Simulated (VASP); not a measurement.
Input of a VASP 6.6.1 run:

The input INCAR:

```
  PREC = Accurate
  ENCUT = 520
  EDIFF = 1E-6
  ISMEAR = 0
  SIGMA = 0.1
  LREAL = False
  LASPH = True
  NELM = 100
  ALGO = Fast
  ISIF = 2
  LWAVE = False
  LCHARG = False
  GGA = PS
  NBANDS = 18
```

The input KPOINTS:

```
regular mesh
0
Gamma
  6 6 6
```

Contents of POSCAR:

```
VOs
1.0
    2.9875204395      0.0000000000      0.0000000000
    0.0000000000      2.9875204395      0.0000000000
    0.0000000000      0.0000000000      2.9875204395
V Os
1 1
Direct
    0.0000000000      0.0000000000      0.0000000000
    0.5000000000      0.5000000000      0.5000000000
```

Potentials or basis: VASP PAW PBE potentials, release 64 (V_sv, Os).

Run with:

```console
$ cat potpaw_PBE.64/V_sv/POTCAR potpaw_PBE.64/Os/POTCAR > POTCAR
$ mpirun -np 1 vasp_std > vasp.out
```

**Question.** Predict the pressure.

**Answer.** 0.0 GPa.

**Question.** What does it give for the band gap on the k mesh?

**Answer.** None (metal or under the smearing width).

Caveat: the PAW data sets were made with another functional, which shifts forces and pressure a little. The run has no spin-orbit coupling, so splittings on Os are missing.

The PBEsol single point behind this (2 atoms in its input) needed 7.6 s of wall time on one MPI rank of Intel Xeon Platinum 8488C (Sapphire Rapids). The host was shared with other jobs.
